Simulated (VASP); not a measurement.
# RbVF3 (Pm-3m) in VASP: further runs, part 2 of 2

VASP 6.6.1.

## 4. Single point, r2SCAN, collinear spin, ferromagnetic start (volume scaled by 0.94)

File POSCAR:

```
RbVF3
1.0
    4.0926507577      0.0000000000      0.0000000000
    0.0000000000      4.0926507577      0.0000000000
    0.0000000000      0.0000000000      4.0926507577
Rb V F
1 1 3
Direct
    0.0000000000      0.0000000000      0.0000000000
    0.5000000000      0.5000000000      0.5000000000
    0.5000000000      0.5000000000      0.0000000000
    0.0000000000      0.5000000000      0.5000000000
    0.5000000000      0.0000000000      0.5000000000
```

File INCAR.step1:

```
ALGO = Normal
EDIFF = 1E-4
ENCUT = 520
GGA = PE
ISMEAR = 0
ISPIN = 2
LASPH = True
LCHARG = False
LMAXMIX = 4
LREAL = False
LWAVE = True
MAGMOM = 0 2.5 0 0 0
NBANDS = 34
NELM = 150
PREC = Accurate
SIGMA = 0.02
```

File INCAR.step2:

```
ALGO = Normal
EDIFF = 1E-6
ENCUT = 520
ISIF = 2
ISMEAR = 0
ISPIN = 2
ISTART = 1
LASPH = True
LCHARG = False
LMAXMIX = 4
LMIXTAU = True
LORBIT = 11
LREAL = False
LWAVE = False
MAGMOM = 0 2.5 0 0 0
METAGGA = R2SCAN
NBANDS = 34
NELM = 150
PREC = Accurate
SIGMA = 0.02
```

File KPOINTS:

```
k-points
0
Gamma
  8 8 8
```

Potentials or basis: VASP PAW PBE potentials, release 64 (Rb_sv, V_sv, F).

Launch:

```sh
$ cat potpaw_PBE.64/Rb_sv/POTCAR potpaw_PBE.64/V_sv/POTCAR potpaw_PBE.64/F/POTCAR > POTCAR
$ cp INCAR.step1 INCAR
$ mpirun -np 1 vasp_std > vasp.out
$ cp INCAR.step2 INCAR
$ mpirun -np 1 vasp_std > vasp.out
```

OUTCAR:

```text
EDIFF = 1E-6
   ENCUT = 520
   ISIF = 2
   ISMEAR = 0
   ISPIN = 2
   ISTART = 1
   LASPH = True
   LORBIT = 11
   LREAL = False
   METAGGA = R2SCAN
   NELM = 150
   PREC = Accurate

 ion  position               nearest neighbor table
   1  0.000  0.000  0.000-   3 2.89   4 2.89   5 2.89   4 2.89   5 2.89   3 2.89   4 2.89   4 2.89
                             3 2.89   5 2.89   5 2.89   3 2.89   2 3.54   2 3.54   2 3.54   2 3.54
   2  0.500  0.500  0.500-   3 2.05   4 2.05   5 2.05   3 2.05   5 2.05   4 2.05   1 3.54   1 3.54
                             1 3.54   1 3.54   1 3.54   1 3.54   1 3.54   1 3.54
   3  0.500  0.500  0.000-   2 2.05   2 2.05   1 2.89   1 2.89   1 2.89   1 2.89
   4  0.000  0.500  0.500-   2 2.05   2 2.05   1 2.89   1 2.89   1 2.89   1 2.89
   5  0.500  0.000  0.500-   2 2.05   2 2.05   1 2.89   1 2.89   1 2.89   1 2.89

  LATTYP: Found a simple cubic cell.
 ALAT       =     4.0926507577

  Lattice vectors:

 A1 = (   4.0926507577,   0.0000000000,   0.0000000000)
 A2 = (   0.0000000000,   4.0926507577,   0.0000000000)
 A3 = (   0.0000000000,   0.0000000000,   4.0926507577)

Analysis of symmetry for initial positions (statically):
=====================================================================
 Subroutine PRICEL returns:
 Original cell was already a primitive cell.

 Routine SETGRP: Setting up the symmetry group for a
 simple cubic supercell.

 Subroutine GETGRP returns: Found 48 space group operations
 (whereof 48 operations were pure point group operations)
 out of a pool of 48 trial point group operations.

The static configuration has the point symmetry O_h .

Analysis of symmetry for dynamics (positions and initial velocities):
=====================================================================
 Subroutine PRICEL returns:
 Original cell was already a primitive cell.

 Routine SETGRP: Setting up the symmetry group for a
 simple cubic supercell.

 Subroutine GETGRP returns: Found 48 space group operations
 (whereof 48 operations were pure point group operations)
 out of a pool of 48 trial point group operations.

[... 175 lines left out ...]
 spin component 1

 k-point     1 :       0.0000    0.0000    0.0000
  band No.  band energies     occupation
      1     -62.3967      1.00000
      2     -35.3283      1.00000
      3     -35.3282      1.00000
      4     -35.3280      1.00000
      5     -24.1065      1.00000
      6     -22.2890      1.00000
[... 853 lines left out ...]
     32      14.8948      0.00000
     33      15.7499      0.00000

 [... further k-points ...]

 spin component 2

 k-point     1 :       0.0000    0.0000    0.0000
  band No.  band energies     occupation
      1     -59.2589      1.00000
      2     -32.1320      1.00000
      3     -32.1319      1.00000
      4     -32.1319      1.00000
      5     -24.0982      1.00000
      6     -22.2138      1.00000
[... 853 lines left out ...]
     32      15.0315      0.00000
     33      16.2129      0.00000

 [... further k-points ...]

 [bands above 33 left out]

------------------------ aborting loop because EDIFF is reached ----------------------------------------

  FORCE on cell =-STRESS in cart. coord.  units (eV):
  Direction    XX          YY          ZZ          XY          YZ          ZX
  --------------------------------------------------------------------------------------
  -------------------------------------------------------------------------------------
  Total        2.5592927      2.5592927      2.5592927     -0.0000000     -0.0000000      0.0000000
  in kB       59.8158776     59.8158776     59.8158776     -0.0000000     -0.0000000      0.0000000
  external PRESSURE =      59.8158776 kB  Pullay stress =       0.0000000 kB

 VOLUME and BASIS-vectors are now :
 -----------------------------------------------------------------------------
  energy-cutoff  :      520.00
  volume of cell :       68.55
      direct lattice vectors                 reciprocal lattice vectors
     4.092650758  0.000000000  0.000000000     0.244340419  0.000000000  0.000000000
     0.000000000  4.092650758  0.000000000     0.000000000  0.244340419  0.000000000
     0.000000000  0.000000000  4.092650758     0.000000000  0.000000000  0.244340419

 POSITION                                       TOTAL-FORCE (eV/Angst)
 -----------------------------------------------------------------------------------
      0.00000      0.00000      0.00000         0.000000      0.000000      0.000000
      2.04633      2.04633      2.04633         0.000000      0.000000      0.000000
      2.04633      2.04633      0.00000         0.000000      0.000000      0.000000
      0.00000      2.04633      2.04633         0.000000      0.000000      0.000000
      2.04633      0.00000      2.04633         0.000000      0.000000      0.000000
 -----------------------------------------------------------------------------------
    total drift:                                0.000000      0.000000     -0.000000

  FREE ENERGIE OF THE ION-ELECTRON SYSTEM (eV)
  ---------------------------------------------------
  free  energy   TOTEN  =       -52.6698457142 eV

  energy  without entropy=      -52.6698457142  energy(sigma->0) =      -52.66984571

 total charge

# of ion       s       p       d       tot
------------------------------------------
    1        1.942   5.421   0.029   7.392
    2        2.129   6.125   3.157  11.410
    3        1.735   4.422   0.000   6.157
    4        1.735   4.422   0.000   6.157
    5        1.735   4.422   0.000   6.157
--------------------------------------------------
tot          9.276  24.811   3.186  37.273

 magnetization (x)

# of ion       s       p       d       tot
------------------------------------------
    1       -0.000  -0.000   0.002   0.002
    2        0.013   0.012   2.666   2.691
    3        0.000   0.026   0.000   0.026
    4        0.000   0.026   0.000   0.026
    5        0.000   0.026   0.000   0.026
--------------------------------------------------
tot          0.014   0.090   2.668   2.771
```

OUTCAR.step1:

```text
EDIFF = 1E-4
   ENCUT = 520
   GGA = PE
   ISMEAR = 0
[... 1985 lines left out ...]
      2.04633      2.04633      2.04633         0.000000      0.000000      0.000000
      2.04633      2.04633      0.00000         0.000000      0.000000      0.000000
      0.00000      2.04633      2.04633         0.000000      0.000000      0.000000
      2.04633      0.00000      2.04633         0.000000      0.000000      0.000000
 -----------------------------------------------------------------------------------
    total drift:                                0.000000      0.000000     -0.000000

  FREE ENERGIE OF THE ION-ELECTRON SYSTEM (eV)
  ---------------------------------------------------
  free  energy   TOTEN  =       -28.2855279057 eV

  energy  without entropy=      -28.2855279057  energy(sigma->0) =      -28.28552791
```

Wall time 4.1 min (1 thread of Oxide Virtual Turin-like, shared host); peak memory 0.24 GiB.

What came out:

* Free energy: -52.6698 eV
* Pressure: 6.0 GPa
* Band gap on the k mesh: 2.00 eV, indirect (least direct gap 2.38 eV)
* Net moment: 3.00 μB per cell
* Site moments: Rb +0.00; V +2.69; F +0.03 μB
* Valence electrons inside the program's atomic spheres: Rb 7.39; V 11.41; F 6.16

Caveat: the PAW data sets were made with another functional, which shifts forces and pressure a little. A k mesh can miss the band edges.

## 5. Single point, r2SCAN, collinear spin, ferromagnetic start (volume scaled by 1.03)

POSCAR, as its differences from that of step 4:

```diff
@@ -2,5 +2,5 @@
 1.0
-    4.0926507577      0.0000000000      0.0000000000
-    0.0000000000      4.0926507577      0.0000000000
-    0.0000000000      0.0000000000      4.0926507577
+    4.2193071655      0.0000000000      0.0000000000
+    0.0000000000      4.2193071655      0.0000000000
+    0.0000000000      0.0000000000      4.2193071655
 Rb V F
```

File INCAR.step1:

```
SYSTEM = RbVF3
PREC = Accurate
ENCUT = 520
ISMEAR = 0
SIGMA = 0.02
LREAL = .FALSE.
LASPH = .TRUE.
NELM = 150
ISPIN = 2
MAGMOM = 0 2.5 0 0 0
LMAXMIX = 4
NBANDS = 34
GGA = PE
ALGO = Normal
EDIFF = 1E-4
LWAVE = .TRUE.
LCHARG = .FALSE.
```

File INCAR.step2:

```
SYSTEM = RbVF3
PREC = Accurate
ENCUT = 520
EDIFF = 1E-6
ISMEAR = 0
SIGMA = 0.02
LREAL = .FALSE.
LASPH = .TRUE.
NELM = 150
ALGO = Normal
ISIF = 2
LWAVE = .FALSE.
LCHARG = .FALSE.
ISPIN = 2
MAGMOM = 0 2.5 0 0 0
LORBIT = 11
LMAXMIX = 4
METAGGA = R2SCAN
LMIXTAU = .TRUE.
NBANDS = 34
ISTART = 1
```

File KPOINTS:

```
regular mesh
0
G
  8 8 8
  0 0 0
```

Potentials or basis: VASP PAW PBE potentials, release 64 (Rb_sv, V_sv, F).

Launch:

```sh
$ cat potpaw_PBE.64/Rb_sv/POTCAR potpaw_PBE.64/V_sv/POTCAR potpaw_PBE.64/F/POTCAR > POTCAR
$ cp INCAR.step1 INCAR
$ mpirun -np 1 vasp_std > vasp.out
$ cp INCAR.step2 INCAR
$ mpirun -np 1 vasp_std > vasp.out
```

OUTCAR:

```text
SYSTEM = RbVF3
   PREC = Accurate
   ENCUT = 520
   EDIFF = 1E-6
   ISMEAR = 0
   LREAL = .FALSE.
   LASPH = .TRUE.
   NELM = 150
   ISIF = 2
   ISPIN = 2
   LORBIT = 11
   METAGGA = R2SCAN
   ISTART = 1

 ion  position               nearest neighbor table
   1  0.000  0.000  0.000-   3 2.98   4 2.98   5 2.98   4 2.98   5 2.98   3 2.98   4 2.98   4 2.98
                             3 2.98   5 2.98   5 2.98   3 2.98   2 3.65   2 3.65   2 3.65   2 3.65
   2  0.500  0.500  0.500-   3 2.11   4 2.11   5 2.11   3 2.11   5 2.11   4 2.11   1 3.65   1 3.65
                             1 3.65   1 3.65   1 3.65   1 3.65   1 3.65   1 3.65
   3  0.500  0.500  0.000-   2 2.11   2 2.11   1 2.98   1 2.98   1 2.98   1 2.98
   4  0.000  0.500  0.500-   2 2.11   2 2.11   1 2.98   1 2.98   1 2.98   1 2.98
   5  0.500  0.000  0.500-   2 2.11   2 2.11   1 2.98   1 2.98   1 2.98   1 2.98

  LATTYP: Found a simple cubic cell.
 ALAT       =     4.2193071655

  Lattice vectors:

 A1 = (   4.2193071655,   0.0000000000,   0.0000000000)
 A2 = (   0.0000000000,   4.2193071655,   0.0000000000)
 A3 = (   0.0000000000,   0.0000000000,   4.2193071655)

Analysis of symmetry for initial positions (statically):
=====================================================================
 Subroutine PRICEL returns:
 Original cell was already a primitive cell.

 Routine SETGRP: Setting up the symmetry group for a
 simple cubic supercell.

 Subroutine GETGRP returns: Found 48 space group operations
 (whereof 48 operations were pure point group operations)
 out of a pool of 48 trial point group operations.

The static configuration has the point symmetry O_h .

Analysis of symmetry for dynamics (positions and initial velocities):
=====================================================================
 Subroutine PRICEL returns:
 Original cell was already a primitive cell.

 Routine SETGRP: Setting up the symmetry group for a
 simple cubic supercell.

 Subroutine GETGRP returns: Found 48 space group operations
 (whereof 48 operations were pure point group operations)
 out of a pool of 48 trial point group operations.

[... 175 lines left out ...]

 spin component 1

 k-point     1 :       0.0000    0.0000    0.0000
  band No.  band energies     occupation
      1     -63.3973      1.00000
      2     -36.2911      1.00000
      3     -36.2909      1.00000
      4     -36.2907      1.00000
      5     -24.7347      1.00000
      6     -22.6625      1.00000
[... 853 lines left out ...]
     32      13.7036      0.00000
     33      14.2923      0.00000

 [... further k-points ...]

 spin component 2

 k-point     1 :       0.0000    0.0000    0.0000
  band No.  band energies     occupation
      1     -60.2401      1.00000
      2     -33.0695      1.00000
      3     -33.0695      1.00000
      4     -33.0695      1.00000
      5     -24.7318      1.00000
      6     -22.6011      1.00000
[... 853 lines left out ...]
     32      13.8113      0.00000
     33      14.7116      0.00000

 [... further k-points ...]

 [bands above 33 left out]

------------------------ aborting loop because EDIFF is reached ----------------------------------------

  FORCE on cell =-STRESS in cart. coord.  units (eV):
  Direction    XX          YY          ZZ          XY          YZ          ZX
  --------------------------------------------------------------------------------------
  -------------------------------------------------------------------------------------
  Total       -0.8619544     -0.8619544     -0.8619544      0.0000000     -0.0000000     -0.0000000
  in kB      -18.3853302    -18.3853302    -18.3853302      0.0000000     -0.0000000     -0.0000000
  external PRESSURE =     -18.3853302 kB  Pullay stress =       0.0000000 kB

 VOLUME and BASIS-vectors are now :
 -----------------------------------------------------------------------------
  energy-cutoff  :      520.00
  volume of cell :       75.11
      direct lattice vectors                 reciprocal lattice vectors
     4.219307166  0.000000000  0.000000000     0.237005736  0.000000000  0.000000000
     0.000000000  4.219307166  0.000000000     0.000000000  0.237005736  0.000000000
     0.000000000  0.000000000  4.219307166     0.000000000  0.000000000  0.237005736

 POSITION                                       TOTAL-FORCE (eV/Angst)
 -----------------------------------------------------------------------------------
      0.00000      0.00000      0.00000         0.000000      0.000000      0.000000
      2.10965      2.10965      2.10965         0.000000      0.000000      0.000000
      2.10965      2.10965      0.00000         0.000000      0.000000      0.000000
      0.00000      2.10965      2.10965         0.000000      0.000000      0.000000
      2.10965      0.00000      2.10965         0.000000      0.000000      0.000000
 -----------------------------------------------------------------------------------
    total drift:                                0.000000     -0.000000     -0.000000

  FREE ENERGIE OF THE ION-ELECTRON SYSTEM (eV)
  ---------------------------------------------------
  free  energy   TOTEN  =       -52.7452618747 eV

  energy  without entropy=      -52.7452618747  energy(sigma->0) =      -52.74526187

 total charge

# of ion       s       p       d       tot
------------------------------------------
    1        1.939   5.416   0.022   7.377
    2        2.112   6.096   3.086  11.294
    3        1.733   4.401   0.000   6.135
    4        1.733   4.401   0.000   6.135
    5        1.733   4.401   0.000   6.135
--------------------------------------------------
tot          9.252  24.715   3.108  37.075

 magnetization (x)

# of ion       s       p       d       tot
------------------------------------------
    1       -0.000  -0.000   0.002   0.001
    2        0.013   0.011   2.677   2.701
    3        0.000   0.021   0.000   0.021
    4        0.000   0.021   0.000   0.021
    5        0.000   0.021   0.000   0.021
--------------------------------------------------
tot          0.014   0.073   2.679   2.766
```

OSZICAR.step1:

```text
N       E                     dE             d eps       ncg     rms          rms(c)
DAV:   1     0.427629427094E+03    0.42763E+03   -0.24169E+04  4776   0.127E+03
DAV:   2    -0.724255607242E+01   -0.43487E+03   -0.41915E+03  5420   0.371E+02
DAV:   3    -0.302260081458E+02   -0.22983E+02   -0.22762E+02  5692   0.921E+01
DAV:   4    -0.306980422229E+02   -0.47203E+00   -0.47054E+00  6754   0.116E+01
DAV:   5    -0.307042023772E+02   -0.61602E-02   -0.61580E-02  5618   0.111E+00    0.151E+01
DAV:   6    -0.283416230765E+02    0.23626E+01   -0.10807E+01  5180   0.258E+01    0.743E+00
DAV:   7    -0.284614681601E+02   -0.11985E+00   -0.10206E+00  5268   0.770E+00    0.554E+00
DAV:   8    -0.284642454654E+02   -0.27773E-02   -0.12608E-01  5528   0.260E+00    0.265E+00
DAV:   9    -0.284774292872E+02   -0.13184E-01   -0.31207E-02  5476   0.142E+00    0.824E-01
DAV:  10    -0.284828091749E+02   -0.53799E-02   -0.44751E-03  5524   0.417E-01    0.163E-01
DAV:  11    -0.284829071149E+02   -0.97940E-04   -0.33489E-04  4986   0.126E-01
   1 F= -.28482907E+02 E0= -.28482907E+02  d E =-.285236E-51  mag=     3.0000
```

It took 7.7 min on 1 thread of Oxide Virtual Turin-like, shared host; peak memory 0.27 GiB.

What came out:

- Free energy: -52.7453 eV
- Pressure: -1.8 GPa
- Band gap on the k mesh: 2.02 eV, indirect (least direct gap 2.33 eV)
- Net moment: 3.00 μB per cell
- Site moments: Rb +0.00; V +2.70; F +0.02 μB
- Valence electrons inside the program's atomic spheres: Rb 7.38; V 11.29; F 6.13

Levels at points of the mesh, in eV from the valence-band top:
Spin up:
| k point | band 20 | band 21 | band 22 | band 23 | band 24 | band 25 | band 26 | band 27 |
| --- | --- | --- | --- | --- | --- | --- | --- | --- |
| (0.00, 0.00, 0.00) | -5.98 | -1.01 | -1.01 | -1.01 | 2.02 | 2.02 | 2.03 | 4.80 |
| (0.50, 0.00, 0.00) | -6.20 | -0.97 | -0.41 | -0.41 | 2.07 | 2.76 | 4.64 | 5.69 |
| (0.50, 0.50, 0.00) | -5.80 | -0.41 | -0.41 | -0.01 | 2.31 | 3.95 | 5.59 | 6.34 |
| (0.50, 0.50, 0.50) | -5.78 | 0.00 | 0.00 | 0.00 | 3.95 | 3.95 | 5.11 | 5.11 |
Spin down:
| k point | band 17 | band 18 | band 19 | band 20 | band 21 | band 22 | band 23 | band 24 |
| --- | --- | --- | --- | --- | --- | --- | --- | --- |
| (0.00, 0.00, 0.00) | -6.18 | -5.92 | -5.92 | -5.92 | 2.54 | 3.05 | 3.05 | 3.05 |
| (0.50, 0.00, 0.00) | -6.34 | -6.34 | -6.14 | -6.14 | 3.22 | 3.35 | 3.78 | 3.78 |
| (0.50, 0.50, 0.00) | -6.57 | -6.20 | -6.20 | -5.69 | 3.56 | 3.70 | 3.70 | 4.17 |
| (0.50, 0.50, 0.50) | -6.81 | -5.67 | -5.67 | -5.67 | 4.27 | 4.27 | 4.27 | 5.15 |

Caveat: the PAW data sets were made with another functional, which shifts forces and pressure a little.

## 6. Summary

| cell | gap on the mesh (eV) | pressure (GPa) | moment (μB) |
| --- | --- | --- | --- |
| a = 4.136 Å, 5 atoms | 2.01 | 2.9 | 3.00 |
| a = 4.178 Å, 5 atoms | 2.01 | 0.3 | 3.00 |
| a = 4.093 Å, 5 atoms | 2.00 | 6.0 | 3.00 |
| a = 4.219 Å, 5 atoms | 2.02 | -1.8 | 3.00 |

Alike in all rows: task single point; level r2SCAN; potentials or basis VASP PAW PBE potentials, release 64 (Rb_sv, V_sv, F); spin collinear, ferromagnetic start; k mesh 8 × 8 × 8; cutoff (eV) 520; smearing gaussian 0.02 eV.

Caveats: the PAW data sets were made with another functional, which shifts forces and pressure a little.

Total energies depend on the potentials used, so only differences within one code and one set of settings carry meaning.
